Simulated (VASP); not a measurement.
# ScPd in VASP: notebook, part 2 of 2

VASP 6.6.1. The steps go on from the part before.

**4. Single point, PBEsol**

INCAR reads:

```
PREC = Accurate
ENCUT = 500
EDIFF = 1E-6
ISMEAR = -1
SIGMA = 0.1
LREAL = False
LASPH = True
NELM = 120
ALGO = Normal
ISIF = 2
LWAVE = False
LCHARG = True
GGA = PS
LELF = True
LVHAR = True
NBANDS = 18
GGA_COMPAT = False
```

KPOINTS reads:

```
regular mesh
0
Gamma
  11 11 11
```

POSCAR reads:

```
ScPd
1.0
    3.2830000000     -0.0082075000     -0.0082075000
   -0.0082075000      3.2830000000     -0.0082075000
   -0.0082075000     -0.0082075000      3.2830000000
Sc Pd
1 1
Direct
    0.5000000000      0.5000000000      0.5000000000
    0.0000000000      0.0000000000      0.0000000000
```

On the command line:

```
cat potpaw_PBE.64/Sc_sv/POTCAR potpaw_PBE.64/Pd/POTCAR > POTCAR
mpirun -np 1 vasp_std > vasp.out
```

It took 72 s on 1 thread of Intel Xeon 8259CL, shared host; peak memory 0.21 GiB.

Results (log left out):

```yaml
Free_energy: -14.3726 eV
Pressure: -1.7 GPa
Band_gap_on_the_k_mesh: zero (an odd number of electrons rules out a gap without spin polarisation)
```

Stress tensor (GPa, compression positive):
```
-1.71  0.24  0.24
 0.24 -1.71  0.24
 0.24  0.24 -1.71
```

Levels at points of the mesh, in eV from the Fermi level:
| k point | band 8 | band 9 | band 10 | band 11 | band 12 | band 13 |
| --- | --- | --- | --- | --- | --- | --- |
| (0.00, 0.00, 0.00) | -2.94 | -2.89 | -2.89 | 1.13 | 1.13 | 3.24 |

Caveat: the PAW data sets were made with another functional, which shifts forces and pressure a little.

**5. Single point, PBEsol**

INCAR: that of step 4 with these lines changed.

```diff
@@ -11,6 +11,4 @@
 LWAVE = False
-LCHARG = True
+LCHARG = False
 GGA = PS
-LELF = True
-LVHAR = True
 NBANDS = 18
```

KPOINTS reads:

```
Automatic mesh
0
Gamma
  11 11 11
```

POSCAR reads:

```
ScPd
1.0
    3.2830000000      0.0082075000      0.0082075000
    0.0082075000      3.2830000000      0.0082075000
    0.0082075000      0.0082075000      3.2830000000
Sc Pd
1 1
Direct
    0.5000000000      0.5000000000      0.5000000000
    0.0000000000      0.0000000000      0.0000000000
```

On the command line:

```
cat potpaw_PBE.64/Sc_sv/POTCAR potpaw_PBE.64/Pd/POTCAR > POTCAR
mpirun -np 1 vasp_std > vasp.out
```

It took 76 s on 1 thread of Intel Xeon 8259CL, shared host; peak memory 0.21 GiB.

The run converged. Its results:

* Free energy: -14.3726 eV
* Pressure: -1.7 GPa
* Band gap on the k mesh: zero (an odd number of electrons rules out a gap without spin polarisation)

Stress tensor (GPa, compression positive):
```
-1.71 -0.23 -0.23
-0.23 -1.71 -0.23
-0.23 -0.23 -1.71
```

Levels at points of the mesh, in eV from the Fermi level:
```
           k point  band 7  band 8  band 9  band 10  band 11  band 12  band 13  band 14
(0.00, 0.00, 0.00)   -4.75   -2.92   -2.92    -2.88     1.13     1.13     3.23     3.26
```

Caveat: the PAW data sets were made with another functional, which shifts forces and pressure a little.

**6. Single point, PBEsol**

INCAR reads:

```
SYSTEM = ScPd
PREC = Accurate ; ENCUT = 500
EDIFF = 1E-6 ; ISMEAR = -1
SIGMA = 0.1 ; LREAL = .FALSE.
LASPH = .TRUE. ; NELM = 120
ALGO = Normal ; ISIF = 2
LWAVE = .FALSE. ; LCHARG = .FALSE.
GGA = PS ; NBANDS = 18
GGA_COMPAT = .FALSE.
```

KPOINTS reads:

```
regular mesh
0
G
  11 11 11
  0 0 0
```

POSCAR reads:

```
ScPd
1.0
    3.2830000000      0.0164150000      0.0164150000
    0.0164150000      3.2830000000      0.0164150000
    0.0164150000      0.0164150000      3.2830000000
Sc Pd
1 1
Direct
    0.5000000000      0.5000000000      0.5000000000
    0.0000000000      0.0000000000      0.0000000000
```

Potentials or basis: VASP PAW PBE potentials, release 64 (Sc_sv, Pd).

On the command line:

```
cat potpaw_PBE.64/Sc_sv/POTCAR potpaw_PBE.64/Pd/POTCAR > POTCAR
mpirun -np 1 vasp_std > vasp.out
```

OUTCAR:

```text
SYSTEM = ScPd
   PREC = Accurate
   ENCUT = 500
   EDIFF = 1E-6
   ISMEAR = -1
   LREAL = .FALSE.
   LASPH = .TRUE.
   NELM = 120
   ISIF = 2
   GGA = PS

 ion  position               nearest neighbor table
   1  0.500  0.500  0.500-   2 2.83   2 2.83   2 2.83   2 2.83   2 2.83   2 2.83   2 2.87   2 2.87

   2  0.000  0.000  0.000-   1 2.83   1 2.83   1 2.83   1 2.83   1 2.83   1 2.83   1 2.87   1 2.87

  LATTYP: Found a trigonal (rhomboedric) cell.
 ALAT       =     3.2830820740
 COS(alpha) =     0.0100244988

  Lattice vectors:

 A1 = (   3.2830000000,   0.0164150000,   0.0164150000)
 A2 = (   0.0164150000,   3.2830000000,   0.0164150000)
 A3 = (   0.0164150000,   0.0164150000,   3.2830000000)

Analysis of symmetry for initial positions (statically):
=====================================================================
 Subroutine PRICEL returns:
 Original cell was already a primitive cell.

 Routine SETGRP: Setting up the symmetry group for a
 trigonal (rhombohedral) supercell.

 Subroutine GETGRP returns: Found 12 space group operations
 (whereof 12 operations were pure point group operations)
 out of a pool of 12 trial point group operations.

The static configuration has the point symmetry D_3d.

Analysis of symmetry for dynamics (positions and initial velocities):
=====================================================================
 Subroutine PRICEL returns:
 Original cell was already a primitive cell.

 Routine SETGRP: Setting up the symmetry group for a
 trigonal (rhombohedral) supercell.

 Subroutine GETGRP returns: Found 12 space group operations
 (whereof 12 operations were pure point group operations)
 out of a pool of 12 trial point group operations.

The dynamic configuration has the point symmetry D_3d.

 Subroutine INISYM returns: Found 12 space group operations
 (whereof 12 operations are pure point group operations),
 and found     1 'primitive' translations

----------------------------------------------------------------------------------------

                                     Primitive cell

  volume of cell :      35.3818

  direct lattice vectors                    reciprocal lattice vectors
     3.283000000  0.016415000  0.016415000     0.304614607 -0.001515496 -0.001515496
     0.016415000  3.283000000  0.016415000    -0.001515496  0.304614607 -0.001515496
     0.016415000  0.016415000  3.283000000    -0.001515496 -0.001515496  0.304614607

  length of vectors
     3.283082074  3.283082074  3.283082074     0.304622146  0.304622146  0.304622146

  position of ions in fractional coordinates (direct lattice)
     0.500000000  0.500000000  0.500000000
     0.000000000  0.000000000  0.000000000

  ion indices of the primitive-cell ions
   primitive index   ion index
                 1           1
                 2           2

----------------------------------------------------------------------------------------

 KPOINTS: regular mesh

Automatic generation of k-mesh.
 Grid dimensions read from file:
 generate k-points for:   11   11   11

 Generating k-lattice:

  Cartesian coordinates                     Fractional coordinates (reciprocal lattice)
     0.027692237 -0.000137772 -0.000137772     0.090909091  0.000000000  0.000000000
    -0.000137772  0.027692237 -0.000137772     0.000000000  0.090909091  0.000000000
    -0.000137772 -0.000137772  0.027692237     0.000000000  0.000000000  0.090909091

  Length of vectors
     0.027692922  0.027692922  0.027692922

  Shift w.r.t. Gamma in fractional coordinates (k-lattice)
     0.000000000  0.000000000  0.000000000

 Subroutine IBZKPT returns following result:
 ===========================================

 Found    146 irreducible k-points:

 Following reciprocal coordinates:
            Coordinates               Weight
  0.000000  0.000000  0.000000      1.000000
  0.090909 -0.000000 -0.000000      6.000000
  0.181818 -0.000000 -0.000000      6.000000
  0.272727 -0.000000 -0.000000      6.000000
  0.363636 -0.000000  0.000000      6.000000
  0.454545  0.000000  0.000000      6.000000
[... 16 lines left out ...]
 -0.272727  0.181818  0.000000     12.000000
 -0.181818  0.181818  0.000000      6.000000
 [... further k-points ...]
   k-points           NKPTS =    146   k-points in BZ     NKDIM =    146   number of bands    NBANDS=     18
   number of dos      NEDOS =    301   number of ions     NIONS =      2
   total plane-waves  NPLWV =  13824
   dimension x,y,z NGX =    24 NGY =   24 NGZ =   24
   dimension x,y,z NGXF=    48 NGYF=   48 NGZF=   48
   ions per type =               1   1
   NGX,Y,Z   is equivalent  to a cutoff of  12.15, 12.15, 12.15 a.u.
   NGXF,Y,Z  is equivalent  to a cutoff of  24.31, 24.31, 24.31 a.u.
 SYSTEM =  ScPd
   PREC   = accura    normal or accurate (medium, high low for compatibility)
   ISTART =      0    job   : 0-new  1-cont  2-samecut
   ICHARG =      2    charge: 1-file 2-atom 10-const
   ISPIN  =      1    spin polarized calculation?
   LNONCOLLINEAR =      F non collinear calculations
   LSORBIT =      F    spin-orbit coupling
   LASPH  =      T    aspherical Exc in radial PAW
   ENCUT  =  500.0 eV  36.75 Ry    6.06 a.u.   5.99  5.99  5.99*2*pi/ulx,y,z
   NELM   =    120;   NELMIN=  2; NELMDL= -5     # of ELM steps
   EDIFF  = 0.1E-05   stopping-criterion for ELM
   LREAL  =      F    real-space projection
   EDIFFG = 0.1E-04   stopping-criterion for IOM
   NSW    =      0    number of steps for IOM
   IBRION =     -1    ionic relax: 0-MD 1-quasi-New 2-CG
   NFREE  =      0    steps in history (QN), initial steepest desc. (CG)
   ISIF   =      2    stress and relaxation
   ISYM   =      2    0-nonsym 1-usesym 2-fastsym
   POTIM  = 0.5000    time-step for ionic-motion
   TEBEG  =    0.0;   TEEND  =   0.0 temperature during run
   PSTRESS=    0.0 pullay stress
   NELECT =      21.0000    total number of electrons
   NUPDOWN=      -1.0000    fix difference up-down
   EMIN   =  10.00;   EMAX   =-10.00  energy-range for DOS
   EFERMI =   0.00;   METHOD = LEGACY
   ISMEAR =    -1;   SIGMA  =   0.10  broadening in eV -4-tet -1-fermi 0-gaus
   EFERMI_NEDOS =   21; number of points for ismear=-14 and -15
   IALGO  =     38    algorithm
   IMIX   =      4    mixing-type and parameters
     AMIX     =   0.40;   BMIX     =  1.00
     AMIX_MAG =   1.60;   BMIX_MAG =  1.00
  volume/ion in A,a.u.               =      17.69       119.38
  Fermi-wavevector in a.u.,A,eV,Ry     =   1.375798  2.599880 25.753365  1.892819
  Thomas-Fermi vector in A             =   2.501101
   LORBIT       =      0    0 simple, 1 ext, 2 COOP (PROOUT), +10 PAW based schemes
   GGA     = PS    functional components
   LHFCALC =     F    Hartree Fock is set to
   AEXX    =    0.0000 exact exchange contribution
   IVDW    =     0    specifies the selected vdW correction
   LEPSILON=     F    determine dielectric tensor
   LRPA    =     F    only Hartree local field effects (RPA)
 non-spin polarized calculation
  energy-cutoff  :      500.00
  volume of cell :       35.38
 maximum number of plane-waves:       919
   NGX = 11   NGY = 11   NGZ = 11

 number of electron      21.0000004 magnetization

 Free energy of the ion-electron system (eV)
  ---------------------------------------------------
  ext. energy  EPLUGINS =         0.00000000
  ---------------------------------------------------
  free energy    TOTEN  =       -14.37151194 eV

  energy without entropy =      -14.32995837  energy(sigma->0) =      -14.35073515

 E-fermi :   7.3354     XC(G=0): -11.8653

 val. band max:        7.3204491491   @ k =   0.4545   0.3636   0.0000
 cond. band min:       7.3405506360   @ k =   0.4545   0.4545   0.1818
 fundamental gap:      0.0201014869
 Fermi energy:         7.3354452697

 k-point     1 :       0.0000    0.0000    0.0000
  band No.  band energies     occupation
      1     -42.3216      2.00000
      2     -20.9386      2.00000
      3     -20.9386      2.00000
      4     -20.9357      2.00000
      5       0.4913      2.00000
      6       2.5859      2.00000
[... 10 lines left out ...]
     17      14.8972      0.00000
     18      14.8972      0.00000
[... 463 lines left out ...]
 k-point    24 :      -0.1818    0.1818    0.0000
  band No.  band energies     occupation
      1     -42.3096      2.00000
      2     -21.0038      2.00000
      3     -20.9923      2.00000
      4     -20.9292      2.00000
      5       1.5476      2.00000
      6       2.9562      2.00000
[... 10 lines left out ...]
     17      14.7667      0.00000
     18      17.2842      0.00000

 [... further k-points ...]

------------------------ aborting loop because EDIFF is reached ----------------------------------------

  FORCE on cell =-STRESS in cart. coord.  units (eV):
  Direction    XX          YY          ZZ          XY          YZ          ZX
  --------------------------------------------------------------------------------------
  -------------------------------------------------------------------------------------
  Total       -0.3735230     -0.3735230     -0.3735230     -0.1005109     -0.1005109     -0.1005109
  in kB      -16.9140549    -16.9140549    -16.9140549     -4.5513839     -4.5513839     -4.5513839
  external PRESSURE =     -16.9140549 kB  Pullay stress =       0.0000000 kB

 VOLUME and BASIS-vectors are now :
 -----------------------------------------------------------------------------
  energy-cutoff  :      500.00
  volume of cell :       35.38
      direct lattice vectors                 reciprocal lattice vectors
     3.283000000  0.016415000  0.016415000     0.304614607 -0.001515496 -0.001515496
     0.016415000  3.283000000  0.016415000    -0.001515496  0.304614607 -0.001515496
     0.016415000  0.016415000  3.283000000    -0.001515496 -0.001515496  0.304614607

 POSITION                                       TOTAL-FORCE (eV/Angst)
 -----------------------------------------------------------------------------------
      1.65791      1.65791      1.65792        -0.000000      0.000000      0.000000
      0.00000      0.00000      0.00000         0.000000     -0.000000     -0.000000
 -----------------------------------------------------------------------------------
    total drift:                                0.000000      0.000000     -0.000000

  FREE ENERGIE OF THE ION-ELECTRON SYSTEM (eV)
  ---------------------------------------------------
  free  energy   TOTEN  =       -14.3715119358 eV

  energy  without entropy=      -14.3299583686  energy(sigma->0) =      -14.35073515
```

OSZICAR:

```text
N       E                     dE             d eps       ncg     rms          rms(c)
DAV:   1     0.190582779226E+03    0.19058E+03   -0.10018E+04  5328   0.116E+03
DAV:   2    -0.786413577909E+01   -0.19845E+03   -0.19197E+03  5320   0.363E+02
DAV:   3    -0.156792572506E+02   -0.78151E+01   -0.75682E+01  6504   0.826E+01
DAV:   4    -0.158693767364E+02   -0.19012E+00   -0.18949E+00  7286   0.125E+01
DAV:   5    -0.158743780547E+02   -0.50013E-02   -0.50008E-02  6778   0.177E+00    0.863E+00
DAV:   6    -0.145755038653E+02    0.12989E+01   -0.20690E+00  7152   0.189E+01    0.332E+00
DAV:   7    -0.143994785835E+02    0.17603E+00   -0.75588E-01  6960   0.771E+00    0.107E+00
DAV:   8    -0.143775867482E+02    0.21892E-01   -0.86104E-02  8060   0.278E+00    0.581E-01
DAV:   9    -0.143729878328E+02    0.45989E-02   -0.27434E-02  6534   0.246E+00    0.284E-01
DAV:  10    -0.143716093428E+02    0.13785E-02   -0.79934E-03  6868   0.118E+00    0.633E-02
DAV:  11    -0.143715127268E+02    0.96616E-04   -0.47449E-04  7980   0.274E-01    0.137E-02
DAV:  12    -0.143715119323E+02    0.79441E-06   -0.10157E-05  5926   0.282E-02    0.367E-03
DAV:  13    -0.143715119358E+02   -0.34461E-08   -0.49919E-07  2970   0.848E-03
   1 F= -.14371512E+02 E0= -.14350735E+02  d E =-.415536E-01
```

stdout:

```text
POSCAR found type information on POSCAR ScPd
 POSCAR found :  2 types and       2 ions
 scaLAPACK will be used
 -----------------------------------------------------------------------------
|                                                                             |
|                                                                             |
|     You enforced a specific xc type in the INCAR file but a different       |
|     I HOPE YOU KNOW WHAT YOU ARE DOING!                                     |
|                                                                             |
 -----------------------------------------------------------------------------

 LDA part: xc-table for (Slater+PW92), standard interpolation
 POSCAR, INCAR and KPOINTS ok, starting setup
 FFT: planning ... GRIDC
 FFT: planning ... GRID_SOFT
 FFT: planning ... GRID
 WAVECAR not read
 entering main loop
```

Run time: 82 s. Hardware: 1 thread of Intel Xeon 8259CL, shared host; peak memory 0.21 GiB.

What came out:

* Free energy: -14.3715 eV
* Pressure: -1.7 GPa
* Band gap on the k mesh: zero (an odd number of electrons rules out a gap without spin polarisation)

Caveat: the PAW data sets were made with another functional, which shifts forces and pressure a little.

**7. Summary**

```tsv
cell	gap on the mesh (eV)	pressure (GPa)
a = 3.283 Å, 2 atoms	none	-1.7
a = 3.283 Å, angles 90.6°, 2 atoms	none	-1.7
a = 3.283 Å, angles 90.3°, 2 atoms	none	-1.7
a = 3.283 Å, angles 89.7°, 2 atoms	none	-1.7
a = 3.283 Å, angles 89.4°, 2 atoms	none	-1.7
```

Alike in all rows: task single point; level PBEsol; potentials or basis VASP PAW PBE potentials, release 64 (Sc_sv, Pd); no spin polarisation; k mesh 11 × 11 × 11; cutoff (eV) 500; smearing fermi-dirac 0.1 eV.

Caveats: the PAW data sets were made with another functional, which shifts forces and pressure a little.

Total energies depend on the potentials used, so only differences within one code and one set of settings carry meaning.
